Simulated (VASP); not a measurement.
# Li2O: Li into a neighbouring Li vacancy, part 5 of 5

How hard is this move in Li2O: Li into a neighbouring Li vacancy? Both ends are relaxed first, then a band of images between them. The start is a computed cell from the Materials Project.

VASP 6.6.1; PBEsol; plane waves and PAW (O, Li).

So far. Step 3 (Relax the start): The run ended after 11 ionic steps, 1.138 eV below its first step, once the forces on the free atoms met EDIFFG = -0.05. Step 4 (Relax the end): The run ended after 12 ionic steps, 1.254 eV below its first step, once the forces on the free atoms met EDIFFG = -0.05.

### Step 5. Nudged elastic band (continued)

Parts of OUTCAR (step 5):

```text
NELECT = 96

 ion  position               nearest neighbor table
   1  0.997  0.997  0.995-  33 1.91  29 1.92  32 1.93  35 1.93  14 1.95  15 1.99  18 1.99
   2  0.993  0.993  0.346-  27 1.94  30 1.94  33 1.95  16 1.95  19 1.95  13 1.96  34 1.97
   3  0.001  0.001  0.666-  13 1.96  14 1.98  35 1.99  34 1.99  28 2.01  31 2.01  20 2.03  17 2.03

  tangential force (eV/A)        -0.412263
  left and right image   0.514484  0.512889 A

  tangential force (eV/A)        -0.409922
  left and right image   0.516500  0.514754 A

 E-fermi :   1.0966

 k-point     1 :       0.0000    0.0000    0.0000
  band No.  band energies     occupation
    ...
     44       0.4617      2.00000
     45       0.5512      2.00000
     46       0.7419      2.00000
     47       0.7912      2.00000
     48       0.8239      2.00000
     49       5.7780      0.00000
     50       5.9003      0.00000
     51       6.5594      0.00000
     52       6.6467      0.00000
     53       6.6709      0.00000
    ...

 POSITION                                       TOTAL-FORCE (eV/Angst)
 -----------------------------------------------------------------------------------
     11.42811     11.42599      9.15565         0.002816      0.004020     -0.028770
      6.97406      6.97219      9.11289         0.002213      0.002296     -0.010121
      4.59439      4.59256      0.00830        -0.004300     -0.005043     -0.025952
      9.26663     11.41029      6.89435        -0.021320      0.011524      0.011403
      4.58458      2.29592      2.30856         0.001941      0.007321     -0.015587
      6.90348      4.61756      2.26686        -0.005618      0.004543     -0.011475
     11.41236      9.26442      6.89438         0.012682     -0.020732      0.011530
      2.29775      4.58227      2.30837         0.007866      0.003257     -0.014401
      4.61928      6.90171      2.26679         0.004643     -0.006247     -0.011087
      2.33666      2.33451      4.54422        -0.020560     -0.020228     -0.038695
      4.59373      4.59208      4.57484        -0.006284     -0.007688     -0.003859
      6.86131      6.85926      4.59700         0.025231      0.026093     -0.045320
      3.45644      3.45423      1.11490         0.004520      0.005397     -0.023975
      5.74299      5.74122      1.13467        -0.001223     -0.000945     -0.029998
      3.42154      1.10964      3.45147         0.039574     -0.000561     -0.036671
      5.77634      3.44946      3.42298        -0.010432      0.012760     -0.000121
      8.06073      5.77863      3.46660        -0.009888     -0.019213     -0.029326
      1.11143      3.41936      3.45167         0.000457      0.039880     -0.037768
      3.45100      5.77457      3.42294         0.015294     -0.011195     -0.000737
      5.78039      8.05879      3.46677        -0.019199     -0.009705     -0.029731
      3.45344      3.45113      5.73732        -0.011603     -0.011048     -0.010287
      5.68273      5.68082      5.82336        -0.016441     -0.016734      0.005820
      8.08605      8.08351      5.53143         0.016559      0.017833      0.031749
      3.44941      3.44736      3.43167        -0.008918     -0.009059     -0.010447
[...]
-----------------------------------------------------------------------------------
    total drift:                               -0.004045     -0.007155     -0.010222

  FREE ENERGIE OF THE ION-ELECTRON SYSTEM (eV)
  ---------------------------------------------------
  free  energy   TOTEN  =      -170.4276227307 eV

  energy  without entropy=     -170.4276227307  energy(sigma->0) =     -170.42762273

  tangential force (eV/A)        -0.405636
  left and right image   0.520787  0.518747 A

[... 6 parts as in an earlier step ...]

[... 7 further parts left out ...]
```

Images along the path:

| image | path (A) | energy (eV) | Li26: x, y, z (Å) |
| --- | --- | --- | --- |
| 0 | 0.000 | 0.0000 | 8.051, 8.052, 3.211 |
| 1 | 0.521 | 0.1354 | 8.058, 8.056, 2.773 |
| 2 | 1.040 | 0.2760 | 8.047, 8.044, 2.295 |
| 3 | 1.558 | 0.1364 | 8.035, 8.032, 1.817 |
| 4 | 2.078 | -0.0017 | 8.039, 8.036, 1.380 |

This step gave:

* electronic cycles: 54
* path length: 2.078 Å
* barrier: 0.2760 eV
* barrier in the reverse direction: 0.2777 eV
* barrier from a spline through the images: 0.2760 eV
* reaction energy: -0.001684 eV

What the program prints for this run, and its count of cycles, belong to image 1; the force that counts for the threshold is the band's, across the path.

### Step 6. Results

* hop: Li into a neighbouring Li vacancy
* barrier: 0.276 eV
* barrier in the reverse direction: 0.278 eV
* barrier from a spline through the images: 0.276 eV
* reaction energy: -0.00168 eV
* path length: 2.08 Å

What this shows: The barrier is 0.28 eV forwards and 0.28 eV backwards. With an attempt frequency of 10¹³ per second, taken as a typical value, this barrier gives about 10^8 hops a second at 300 K. Both ends are alike and an image sits at the midpoint, which is the saddle if the path is symmetric. The band met its force threshold after 9 steps. Cell and mesh are small and were not tested. The band started on a straight line, so other routes may lie lower.

Wall times in the study that this comes from, which may hold more runs than are used here (VASP, PBEsol), all on 6 MPI ranks of AMD EPYC 7571, shared host:

| run | formula | atoms | charge | k-mesh | cutoff | runs | wall time |
| --- | --- | --- | --- | --- | --- | --- | --- |
| cell relaxation | Li2O | 3 | 0 | 7×7×7 | 520 eV | 1 | 9 s |
| relaxation of atoms | Li23O12 | 35 | -1 | 2×2×2 | 400 eV | 2 | 5.3 to 5.9 min each |
| nudged elastic band | Li23O12 | 35 | -1 | 2×2×2 | 400 eV | 1 | 4.6 min |

[Lines on the potential files, build, host, timing and source positions are cut from VASP's logs without a mark.]

[Logs are printed without paths, hosts, clocks, repeated set-up lines and the standing remarks that a program may print on its own settings, such as how far it seeks lower states.]

[Hosts, paths, dates, database ids (printed as entryN), source tags and the programs' standing remarks are cut or masked in the printed files.]

[Runs that stopped without an error message from VASP are left out.]
